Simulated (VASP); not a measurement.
# Ta2Mo3 in VASP: reference runs

Reference runs on Ta2Mo3: the cell as given.

Everything below comes from runs of VASP 6.6.1. Logs are shortened: lines on timing, memory, paths and dates and some standing lists are left out, and cuts for length are marked.

## Step 1: The undisturbed slab

The cell holds a slab with vacuum, 5 atoms: a = 2.831 Å, b = 2.831 Å, c = 23.920 Å, α = 90.00°, β = 90.00°, γ = 110.71°.

## Step 2: Single point, PBE (the (0 0 1) slab of TaMo, cut from the database cell, not relaxed)

Contents of INCAR:

```
SYSTEM = Ta2Mo3
PREC = Accurate
ENCUT = 520
EDIFF = 1E-7
ISMEAR = -1
SIGMA = 0.05
LREAL = .FALSE.
LASPH = .TRUE.
NELM = 100
ALGO = Normal
ISIF = 2
LWAVE = .FALSE.
LCHARG = .FALSE.
LDIPOL = .TRUE.
IDIPOL = 3
DIPOL = 0.5 0.5 0.500
GGA = PE
NBANDS = 40
```

Contents of KPOINTS:

```
Automatic mesh
0
G
  10 10 1
  0 0 0
```

Contents of POSCAR:

```
Ta2Mo3
1.0
    2.8314752416      0.0000000000      0.0000000000
   -1.0012210033      2.6485483848      0.0000000000
    0.0000000000      0.0000000000     23.9199779266
Mo Ta
3 2
Direct
    0.0000000000      0.0000000000      0.3135454398
    0.0000000000      0.0000000000      0.5000000000
    0.0000000000      0.0000000000      0.6864545602
    0.5000000000      0.5000000000      0.4067727199
    0.5000000000      0.5000000000      0.5932272801
```

Potentials or basis: VASP PAW PBE potentials, release 64 (Mo_sv, Ta_pv).

Run with:

```sh
$ cat potpaw_PBE.64/Mo_sv/POTCAR potpaw_PBE.64/Ta_pv/POTCAR > POTCAR
$ mpirun -np 1 vasp_std > vasp.out
```

OUTCAR:

```text
SYSTEM = Ta2Mo3
   PREC = Accurate
   ENCUT = 520
   EDIFF = 1E-7
   ISMEAR = -1
   LREAL = .FALSE.
   LASPH = .TRUE.
   NELM = 100
   ISIF = 2
   GGA = PE

 ion  position               nearest neighbor table
   1  0.000  0.000  0.314-   4 2.75   4 2.75   4 3.22   4 3.22
   2  0.000  0.000  0.500-   4 2.75   5 2.75   4 2.75   5 2.75   4 3.22   5 3.22   4 3.22   5 3.22

   3  0.000  0.000  0.686-   5 2.75   5 2.75   5 3.22   5 3.22
   4  0.500  0.500  0.407-   1 2.75   1 2.75   2 2.75   2 2.75   1 3.22   1 3.22   2 3.22   2 3.22

   5  0.500  0.500  0.593-   3 2.75   3 2.75   2 2.75   2 2.75   3 3.22   3 3.22   2 3.22   2 3.22

  LATTYP: Found a base centered orthorhombic cell.
 ALAT       =     3.2194159600
 B/A-ratio  =     1.4470931575
 C/A-ratio  =     7.4299122027

  Lattice vectors:

 A1 = (   2.8314752416,   0.0000000000,   0.0000000000)
 A2 = (  -1.0012210033,   2.6485483848,   0.0000000000)
 A3 = (   0.0000000000,   0.0000000000,  23.9199779266)

Analysis of symmetry for initial positions (statically):
=====================================================================
 Subroutine PRICEL returns:
 Original cell was already a primitive cell.

 Routine SETGRP: Setting up the symmetry group for a
 base centered orthorhombic supercell.

 Subroutine GETGRP returns: Found  8 space group operations
 (whereof  8 operations were pure point group operations)
 out of a pool of  8 trial point group operations.

The static configuration has the point symmetry D_2h.

Analysis of symmetry for dynamics (positions and initial velocities):
=====================================================================
 Subroutine PRICEL returns:
 Original cell was already a primitive cell.

 Routine SETGRP: Setting up the symmetry group for a
 base centered orthorhombic supercell.

 Subroutine GETGRP returns: Found  8 space group operations
 (whereof  8 operations were pure point group operations)
 out of a pool of  8 trial point group operations.

The dynamic configuration has the point symmetry D_2h.

 Subroutine INISYM returns: Found  8 space group operations
 (whereof  8 operations are pure point group operations),
 and found     1 'primitive' translations

----------------------------------------------------------------------------------------

                                     Primitive cell

  volume of cell :     179.3831

  direct lattice vectors                    reciprocal lattice vectors
     2.831475242  0.000000000  0.000000000     0.353172786  0.133508609  0.000000000
    -1.001221003  2.648548385  0.000000000     0.000000000  0.377565313  0.000000000
     0.000000000  0.000000000 23.919977927     0.000000000  0.000000000  0.041806059

  length of vectors
     2.831475242  2.831475242 23.919977927     0.377565313  0.377565313  0.041806059

  position of ions in fractional coordinates (direct lattice)
     0.000000000  0.000000000  0.313545440
     0.000000000  0.000000000  0.500000000
     0.000000000  0.000000000  0.686454560
     0.500000000  0.500000000  0.406772720
     0.500000000  0.500000000  0.593227280

  ion indices of the primitive-cell ions
   primitive index   ion index
                 1           1
                 2           2
                 3           3
                 4           4
                 5           5

----------------------------------------------------------------------------------------

 KPOINTS: Automatic mesh

Automatic generation of k-mesh.
 Grid dimensions read from file:
 generate k-points for:   10   10    1

 Generating k-lattice:

  Cartesian coordinates                     Fractional coordinates (reciprocal lattice)
     0.035317279  0.013350861  0.000000000     0.100000000  0.000000000  0.000000000
     0.000000000  0.037756531  0.000000000     0.000000000  0.100000000  0.000000000
     0.000000000  0.000000000  0.041806059     0.000000000  0.000000000  1.000000000

  Length of vectors
     0.037756531  0.037756531  0.041806059

  Shift w.r.t. Gamma in fractional coordinates (k-lattice)
     0.000000000  0.000000000  0.000000000

 Subroutine IBZKPT returns following result:
 ===========================================

 Found     31 irreducible k-points:

 Following reciprocal coordinates:
            Coordinates               Weight
  0.000000  0.000000  0.000000      1.000000
  0.100000  0.000000  0.000000      4.000000
  0.200000  0.000000  0.000000      4.000000
  0.300000  0.000000  0.000000      4.000000
  0.400000  0.000000  0.000000      4.000000
  0.500000  0.000000  0.000000      2.000000
[... 16 lines left out ...]
  0.300000  0.300000  0.000000      2.000000
  0.400000  0.300000  0.000000      4.000000
 [... further k-points ...]
   k-points           NKPTS =     31   k-points in BZ     NKDIM =     31   number of bands    NBANDS=     40
   number of dos      NEDOS =    301   number of ions     NIONS =      5
   total plane-waves  NPLWV = 103680
   dimension x,y,z NGX =    24 NGY =   24 NGZ =  180
   dimension x,y,z NGXF=    48 NGYF=   48 NGZF=  360
   ions per type =               3   2
   NGX,Y,Z   is equivalent  to a cutoff of  14.09, 14.09, 12.51 a.u.
   NGXF,Y,Z  is equivalent  to a cutoff of  28.18, 28.18, 25.02 a.u.
 SYSTEM =  Ta2Mo3
   PREC   = accura    normal or accurate (medium, high low for compatibility)
   ISTART =      0    job   : 0-new  1-cont  2-samecut
   ICHARG =      2    charge: 1-file 2-atom 10-const
   ISPIN  =      1    spin polarized calculation?
   LNONCOLLINEAR =      F non collinear calculations
   LSORBIT =      F    spin-orbit coupling
   LASPH  =      T    aspherical Exc in radial PAW
   ENCUT  =  520.0 eV  38.22 Ry    6.18 a.u.   5.26  5.26 44.48*2*pi/ulx,y,z
   NELM   =    100;   NELMIN=  2; NELMDL= -5     # of ELM steps
   EDIFF  = 0.1E-06   stopping-criterion for ELM
   LREAL  =      F    real-space projection
   EDIFFG = 0.1E-05   stopping-criterion for IOM
   NSW    =      0    number of steps for IOM
   IBRION =     -1    ionic relax: 0-MD 1-quasi-New 2-CG
   NFREE  =      0    steps in history (QN), initial steepest desc. (CG)
   ISIF   =      2    stress and relaxation
   ISYM   =      2    0-nonsym 1-usesym 2-fastsym
   POTIM  = 0.5000    time-step for ionic-motion
   TEBEG  =    0.0;   TEEND  =   0.0 temperature during run
   PSTRESS=    0.0 pullay stress
   NELECT =      64.0000    total number of electrons
   NUPDOWN=      -1.0000    fix difference up-down
   EMIN   =  10.00;   EMAX   =-10.00  energy-range for DOS
   EFERMI =   0.00;   METHOD = LEGACY
   ISMEAR =    -1;   SIGMA  =   0.05  broadening in eV -4-tet -1-fermi 0-gaus
   EFERMI_NEDOS =   21; number of points for ismear=-14 and -15
   IALGO  =     38    algorithm
   IMIX   =      4    mixing-type and parameters
     AMIX     =   0.40;   BMIX     =  1.00
     AMIX_MAG =   1.60;   BMIX_MAG =  1.00
  volume/ion in A,a.u.               =      35.88       242.11
  Fermi-wavevector in a.u.,A,eV,Ry     =   1.161113  2.194185 18.343136  1.348182
  Thomas-Fermi vector in A             =   2.297688
   LORBIT       =      0    0 simple, 1 ext, 2 COOP (PROOUT), +10 PAW based schemes
   GGA     = PE    functional components
   LHFCALC =     F    Hartree Fock is set to
   AEXX    =    0.0000 exact exchange contribution
   IVDW    =     0    specifies the selected vdW correction
   LEPSILON=     F    determine dielectric tensor
   LRPA    =     F    only Hartree local field effects (RPA)
 non-spin polarized calculation
  energy-cutoff  :      520.00
  volume of cell :      179.38
 maximum number of plane-waves:      4864
 NGX is ok and might be reduce to    24
   NGX = 11   NGY = 11   NGZ = 89

 dipolmoment           0.000000      0.000000      0.000000 electrons x Angstroem

 number of electron      64.0000011 magnetization

 dipolmoment           0.000000      0.000000     -0.000000 electrons x Angstroem

 Free energy of the ion-electron system (eV)
  ---------------------------------------------------
  ext. energy  EPLUGINS =         0.00000000
  ---------------------------------------------------
  free energy    TOTEN  =       -54.26515200 eV

  energy without entropy =      -54.22633330  energy(sigma->0) =      -54.24574265

 E-fermi :   1.9834     XC(G=0):  -6.9334

 val. band max:        1.9808445427   @ k =   0.5000   0.5000   0.0000
 cond. band min:       1.9897983619   @ k =   0.4000   0.0000   0.0000
 fundamental gap:      0.0089538193
 Fermi energy:         1.9833782423

 k-point     1 :       0.0000    0.0000    0.0000
  band No.  band energies     occupation
      1     -58.7376      2.00000
      2     -58.7376      2.00000
      3     -58.5267      2.00000
      4     -33.0769      2.00000
      5     -33.0076      2.00000
      6     -32.7840      2.00000
[... 32 lines left out ...]
     39       3.7287      0.00000
     40       4.0141      0.00000

 k-point     2 :       0.1000    0.0000    0.0000
  band No.  band energies     occupation
      1     -58.7294      2.00000
      2     -58.7294      2.00000
      3     -58.5183      2.00000
      4     -33.0516      2.00000
      5     -32.9968      2.00000
      6     -32.7881      2.00000
[... 32 lines left out ...]
     39       3.8419      0.00000
     40       3.9779      0.00000

 k-point     3 :       0.2000    0.0000    0.0000
  band No.  band energies     occupation
      1     -58.7078      2.00000
      2     -58.7078      2.00000
      3     -58.4962      2.00000
      4     -32.9881      2.00000
      5     -32.9722      2.00000
      6     -32.8081      2.00000
[... 32 lines left out ...]
     39       3.9801      0.00000
     40       3.9868      0.00000

 k-point     4 :       0.3000    0.0000    0.0000
  band No.  band energies     occupation
      1     -58.6809      2.00000
      2     -58.6809      2.00000
      3     -58.4688      2.00000
      4     -32.9660      2.00000
      5     -32.9404      2.00000
      6     -32.9011      2.00000
[... 32 lines left out ...]
     39       3.9782      0.00000
     40       4.2330      0.00000
[... 772 lines left out ...]
     39       3.3923      0.00000
     40       3.7451      0.00000

 k-point    23 :       0.3000    0.3000    0.0000
  band No.  band energies     occupation
      1     -58.6297      2.00000
      2     -58.6297      2.00000
      3     -58.4167      2.00000
      4     -32.9159      2.00000
      5     -32.9036      2.00000
      6     -32.8731      2.00000
[... 32 lines left out ...]
     39       5.1303      0.00000
     40       5.2026      0.00000

 k-point    24 :       0.4000    0.3000    0.0000
  band No.  band energies     occupation
      1     -58.6153      2.00000
      2     -58.6153      2.00000
      3     -58.4021      2.00000
      4     -33.0075      2.00000
      5     -33.0063      2.00000
      6     -32.9066      2.00000
[... 32 lines left out ...]
     39       5.1237      0.00000
     40       5.5238      0.00000

 [... further k-points ...]

------------------------ aborting loop because EDIFF is reached ----------------------------------------

 vacuum level on the upper side and lower side of the slab       (xc-potential included)        -0.122        -0.122

  FORCE on cell =-STRESS in cart. coord.  units (eV):
  Direction    XX          YY          ZZ          XY          YZ          ZX
  --------------------------------------------------------------------------------------
  -------------------------------------------------------------------------------------
  Total       -4.4552621     -4.1205104     -1.3298418      0.4427625      0.0000000      0.0000000
  in kB      -39.7926064    -36.8027388    -11.8776109      3.9545760      0.0000000      0.0000000
  external PRESSURE =     -29.4909854 kB  Pullay stress =       0.0000000 kB

 VOLUME and BASIS-vectors are now :
 -----------------------------------------------------------------------------
  energy-cutoff  :      520.00
  volume of cell :      179.38
      direct lattice vectors                 reciprocal lattice vectors
     2.831475242  0.000000000  0.000000000     0.353172786  0.133508609  0.000000000
    -1.001221003  2.648548385  0.000000000     0.000000000  0.377565313  0.000000000
     0.000000000  0.000000000 23.919977927     0.000000000  0.000000000  0.041806059

 POSITION                                       TOTAL-FORCE (eV/Angst)
 -----------------------------------------------------------------------------------
      0.00000      0.00000      7.50000        -0.000000     -0.000000      0.450285
      0.00000      0.00000     11.95999         0.000000      0.000000      0.000000
      0.00000      0.00000     16.41998         0.000000      0.000000     -0.450285
      0.91513      1.32427      9.72999        -0.000000     -0.000000     -0.608447
      0.91513      1.32427     14.18998        -0.000000      0.000000      0.608447
 -----------------------------------------------------------------------------------
    total drift:                                0.000000      0.000000      0.000000

  FREE ENERGIE OF THE ION-ELECTRON SYSTEM (eV)
  ---------------------------------------------------
  free  energy   TOTEN  =       -54.2651520045 eV

  energy  without entropy=      -54.2263332988  energy(sigma->0) =      -54.24574265

 vacuum level on the upper side and lower side of the slab         6.394         6.394
```

Wall time 3.5 min (1 thread of Intel Xeon 6975P-C (Granite Rapids), shared host); peak memory 0.42 GiB.

What came out:

```
Free energy            : -54.2652 eV
Largest force          : 0.608 eV/Å
Band gap on the k mesh : none (metal or under the smearing width)
```

Forces in eV/Å, atoms in the order of the input:
```
Mo   0.000  0.000  0.450
Mo   0.000  0.000  0.000
Mo   0.000  0.000 -0.450
Ta   0.000  0.000 -0.608
Ta   0.000  0.000  0.608
```

Levels at points of the mesh, in eV from the Fermi level:
```csv
k point,band 28,band 29,band 30,band 31,band 32,band 33,band 34,band 35,band 36,band 37
"(0.00, 0.00, 0.00)",-0.74,-0.37,-0.28,-0.25,0.10,0.10,0.62,0.65,1.32,1.45
"(0.50, 0.00, 0.00)",-1.88,-0.96,-0.14,0.40,1.14,1.58,1.85,1.99,2.29,2.38
"(0.50, 0.50, 0.00)",-1.07,-0.61,0.00,0.78,1.39,1.47,2.31,2.51,2.74,2.81
```

The run has no spin-orbit coupling, so splittings on Ta are missing.
